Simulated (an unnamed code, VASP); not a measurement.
# Cross-check of Eu3Ag between VASP and the unnamed code

Aim: how closely do two programs agree when they are given the same cell, functional and k mesh?

Program: the unnamed code. Level of theory: plane waves, with VASP 6.6.1 beside it; single point at PBEsol. Results are calculated unless marked as measured.

In doubt: warnings of the run leave room for a lower electronic state, so energies may not be the lowest and differences between runs may mislead.

### Step 1. The starting structure

It takes space group Pm-3m (No. 221, cubic). Conventional cell: a = 5.104 Å, b = 5.104 Å, c = 5.104 Å, α = 90.00°, β = 90.00°, γ = 90.00°. Nearest to Eu lie 8 Eu at 3.61 Å and 4 Ag at 3.61 Å. Nearest to Ag lie 12 Eu at 3.61 Å. Farther neighbours are not listed.

### Step 2. VASP: single point, PBEsol

With cell and atoms fixed, the geometry can't cause a difference; cores, projectors, grids and the points listed under the comparison can.

Lines of VASP's logs that name or quote its potential files are left out.

Contents of INCAR:

```
SYSTEM = Eu3Ag
PREC = Accurate
ENCUT = 420
EDIFF = 1E-06
NELM = 150
ISMEAR = 0
SIGMA = 0.1
LREAL = .FALSE.
ALGO = Normal
GGA = PS
NBANDS = 45
ISPIN = 2
MAGMOM = 7 -7 7 0
LMAXMIX = 6
AMIX = 0.2
BMIX = 1E-04
AMIX_MAG = 0.8
BMIX_MAG = 1E-04
LORBIT = 11
LWAVE = .TRUE.
LCHARG = .TRUE.
KPAR = 2
```

Contents of POSCAR:

```
Eu3Ag
1.0
    5.1037380000      0.0000000000      0.0000000000
    0.0000000000      5.1037380000      0.0000000000
    0.0000000000      0.0000000000      5.1037380000
Eu Eu Ag
1 2 1
Direct
    0.5000000000      0.5000000000      0.0000000000
    0.5000000000      0.0000000000      0.5000000000
    0.0000000000      0.5000000000      0.5000000000
    0.0000000000      0.0000000000      0.0000000000
```

Contents of KPOINTS:

```
Automatic mesh
0
Gamma
3 3 3
0 0 0
```

PAW data sets: Eu, Eu and Ag (PBE family, release 64).

The run is started by

```
mpirun -np 2 vasp_std
```

Numbers of over 12 decimals in the logs are rounded to 6 here.

The log of the run:

```text
[banner, memory and clock lines left out]
running    2 mpi-ranks, on    1 nodes
 distrk:  each k-point on    1 cores,    2 groups
 distr:  one band on    1 cores,    1 groups

 POSCAR found type information on POSCAR EuEuAg
 POSCAR found :  3 types and       4 ions
|                                                                             |
|               ----> ADVICE to this user running VASP <----                  |
|                                                                             |
|     You enforced a specific xc type in the INCAR file but a different       |
|     [... a line on the potential file left out ...]
|     I HOPE YOU KNOW WHAT YOU ARE DOING!                                     |
|                                                                             |

 LDA part: xc-table for (Slater+PW92), standard interpolation
 POSCAR, INCAR and KPOINTS ok, starting setup
 FFT: planning ... GRIDC
 FFT: planning ... GRID_SOFT
 FFT: planning ... GRID
 WAVECAR not read
 entering main loop
       N       E                     dE             d eps       ncg     rms          rms(c)
DAV:   1     0.578856707421E+03    0.57886E+03   -0.17665E+04  1905   0.460E+03
DAV:   2     0.162250538358E+03   -0.41661E+03   -0.36266E+03  2101   0.526E+02
DAV:   3     0.687145429856E-01   -0.16218E+03   -0.15333E+03  2011   0.259E+02
DAV:   4    -0.244961962604E+02   -0.24565E+02   -0.23954E+02  2464   0.111E+02
DAV:   5    -0.310939129869E+02   -0.65977E+01   -0.65293E+01  2768   0.556E+01    0.651E+01
DAV:   6    -0.377626614066E+02   -0.66687E+01   -0.14338E+01  2744   0.463E+01    0.268E+01
DAV:   7    -0.382385493393E+02   -0.47589E+00   -0.27212E+00  2872   0.189E+01    0.180E+01
DAV:   8    -0.382865996158E+02   -0.48050E-01   -0.70495E-01  2880   0.904E+00    0.144E+01
DAV:   9    -0.382768550877E+02    0.97445E-02   -0.26452E-01  2784   0.812E+00    0.114E+01
DAV:  10    -0.383407265573E+02   -0.63871E-01   -0.26653E-01  2603   0.115E+01    0.672E+00
DAV:  11    -0.383017100543E+02    0.39017E-01   -0.36105E-01  2512   0.185E+01    0.276E+00
DAV:  12    -0.382802336970E+02    0.21476E-01   -0.86690E-02  2656   0.822E+00    0.186E+00
DAV:  13    -0.382749457525E+02    0.52879E-02   -0.36594E-02  2736   0.533E+00    0.876E-01
DAV:  14    -0.382737491404E+02    0.11966E-02   -0.20127E-02  2835   0.288E+00    0.833E-01
[...]
DAV:  20    -0.382753055250E+02    0.34104E-04   -0.43789E-04  2800   0.377E-01    0.240E-01
DAV:  21    -0.382753022026E+02    0.33224E-05   -0.23583E-04  2795   0.524E-01    0.287E-01
DAV:  22    -0.382753067974E+02   -0.45948E-05   -0.14602E-04  2800   0.230E-01    0.287E-01
DAV:  23    -0.382753085594E+02   -0.17621E-05   -0.75152E-05  2691   0.108E-01    0.392E-01
DAV:  24    -0.382753100027E+02   -0.14433E-05   -0.40457E-05  2784   0.783E-02    0.440E-01
DAV:  25    -0.382753166104E+02   -0.66077E-05   -0.21244E-05  2427   0.104E-01    0.503E-01
DAV:  26    -0.382753155209E+02    0.10895E-05   -0.82958E-06  2088   0.704E-02    0.430E-01
DAV:  27    -0.382753148262E+02    0.69468E-06   -0.72211E-06  1787   0.275E-02
   1 F= -.38275315E+02 E0= -.38262239E+02  d E =-.261514E-01  mag=     7.3846
 writing wavefunctions
```

From OUTCAR (step 2):

```text
ion  position               nearest neighbor table
   1  0.500  0.500  0.000-
   2  0.500  0.000  0.500-
   3  0.000  0.500  0.500-
   4  0.000  0.000  0.000-

  LATTYP: Found a simple cubic cell.
 ALAT       =     5.1037380000

 Subroutine GETGRP returns: Found 16 space group operations
 (whereof 16 operations were pure point group operations)

The static configuration has the point symmetry D_4h.

 Found      8 irreducible k-points:

   k-points           NKPTS =      8   k-points in BZ     NKDIM =      8   number of bands    NBANDS=     45

   dimension x,y,z NGX =    36 NGY =   36 NGZ =   36
   dimension x,y,z NGXF=    72 NGYF=   72 NGZF=   72

   ENCUT  =  420.0 eV  30.87 Ry    5.56 a.u.   8.53  8.53  8.53*2*pi/ulx,y,z

   NELECT =      62.0000    total number of electrons

 k-points in reciprocal lattice and weights: Automatic mesh
   0.00000000  0.00000000  0.00000000       0.037
   0.33333333  0.00000000  0.00000000       0.074
   0.00000000  0.33333333  0.00000000       0.074
   0.00000000  0.00000000  0.33333333       0.074
   0.33333333  0.33333333  0.00000000       0.148
   0.00000000  0.33333333  0.33333333       0.148
   0.33333333  0.00000000  0.33333333       0.148
   0.33333333  0.33333333  0.33333333       0.296

 average (electrostatic) potential at core
       1 -39.7675       2 -39.7355       3 -39.7657       4 -75.9036

 E-fermi :   2.9636

 spin component 1
 k-point     1 :       0.0000    0.0000    0.0000
  band No.  band energies     occupation
    ...
     31       2.6559      0.99999
     32       2.6966      0.99992
     33       2.7000      0.99990
     34       2.9077      0.78534
     35       2.9314      0.67565
     36       3.1954      0.00052
     37       3.2153      0.00019
     38       3.2155      0.00018
     39       5.2445      0.00000
     40       5.2552      0.00000
    ...

 k-point     2 :       0.3333    0.0000    0.0000
  band No.  band energies     occupation
    ...
     30       2.6102      1.00000
     31       2.6119      1.00000
     32       2.6213      1.00000
     33       2.6715      0.99998
     34       2.6823      0.99997
     35       3.2794      0.00000
     36       3.3587      0.00000
     37       3.4985      0.00000
     38       3.8017      0.00000
     39       4.6427      0.00000
    ...

 k-point     3 :       0.0000    0.3333    0.0000
  band No.  band energies     occupation
    ...
     30       2.6424      1.00000
     31       2.6562      0.99999
     32       2.6645      0.99999
     33       2.6664      0.99999
     34       2.6961      0.99992
     35       2.9939      0.33428
     36       3.2366      0.00006
     37       3.2367      0.00006
     38       4.1044      0.00000
     39       4.9205      0.00000
    ...

 k-point     4 :       0.0000    0.0000    0.3333
  band No.  band energies     occupation
    ...
     30       2.6125      1.00000
     31       2.6147      1.00000
     32       2.6218      1.00000
     33       2.6732      0.99998
     34       2.6806      0.99997
     35       3.2790      0.00000
     36       3.3583      0.00000
     37       3.4978      0.00000
     38       3.8020      0.00000
     39       4.6431      0.00000
    ...

 k-point     5 :       0.3333    0.3333    0.0000
  band No.  band energies     occupation
    ...
     31       2.6253      1.00000
     32       2.6423      1.00000
     33       2.6568      0.99999
     34       2.6880      0.99995
     35       2.8802      0.88094
     36       3.1943      0.00055
     37       3.7316      0.00000
     38       3.8301      0.00000
     39       4.3294      0.00000
     40       4.3359      0.00000
    ...

 k-point     6 :       0.0000    0.3333    0.3333
  band No.  band energies     occupation
    ...
     31       2.6265      1.00000
     32       2.6438      1.00000
     33       2.6544      0.99999
     34       2.6869      0.99995
     35       2.8793      0.88338
     36       3.1946      0.00054
     37       3.7320      0.00000
     38       3.8305      0.00000
     39       4.3289      0.00000
     40       4.3363      0.00000
    ...

  Total       -1.6817417     -1.1648287     -1.6905799      0.0000000      0.0000000      0.0000000
  in kB      -20.2677138    -14.0380744    -20.3742284      0.0000000      0.0000000      0.0000000
  external PRESSURE =     -18.2266722 kB  Pullay stress =       0.0000000 kB

  energy-cutoff  :      420.00
  volume of cell :      132.94
      direct lattice vectors                 reciprocal lattice vectors
     5.103738000  0.000000000  0.000000000     0.195934823  0.000000000  0.000000000
     0.000000000  5.103738000  0.000000000     0.000000000  0.195934823  0.000000000
     0.000000000  0.000000000  5.103738000     0.000000000  0.000000000  0.195934823

 POSITION                                       TOTAL-FORCE (eV/Angst)
 -----------------------------------------------------------------------------------
      2.55187      2.55187      0.00000         0.000000      0.000000      0.000000
      2.55187      0.00000      2.55187         0.000000      0.000000      0.000000
      0.00000      2.55187      2.55187         0.000000      0.000000      0.000000
      0.00000      0.00000      0.00000         0.000000      0.000000      0.000000
 -----------------------------------------------------------------------------------
    total drift:                                0.000000      0.000000      0.000000

  FREE ENERGIE OF THE ION-ELECTRON SYSTEM (eV)
  ---------------------------------------------------
  free  energy   TOTEN  =       -38.2753148262 eV

  energy  without entropy=      -38.2491633923  energy(sigma->0) =      -38.26223911

 total charge
# of ion       s       p       d       f       tot
--------------------------------------------------
    1        2.087   5.678   0.325   6.631  14.721
    2        2.088   5.681   0.305   6.643  14.717
    3        2.087   5.678   0.325   6.629  14.719
    4        0.494   0.192   9.082   0.000   9.769
--------------------------------------------------
tot          6.755  17.229  10.037  19.904  53.925

 magnetization (x)
# of ion       s       p       d       f       tot
--------------------------------------------------
    1        0.003  -0.092   0.117   6.621   6.649
    2       -0.002   0.102  -0.042  -6.629  -6.572
    3        0.003  -0.092   0.117   6.619   6.647
    4       -0.008   0.011  -0.000   0.000   0.003
--------------------------------------------------
tot         -0.005  -0.070   0.191   6.612   6.727

[... 6 further parts left out ...]
```

Without U or exact exchange, f electrons of an open shell come out too delocalised.

(Continued in part 2 of 2.)

[Lines on the potential files, build, host, timing and source positions are cut from VASP's logs without a mark.]

[Logs are printed without paths, hosts, clocks, repeated set-up lines and the standing remarks that a program may print on its own settings, such as how far it seeks lower states.]

[Hosts, paths, dates, database ids (printed as entryN), source tags and the programs' standing remarks are cut or masked in the printed files.]
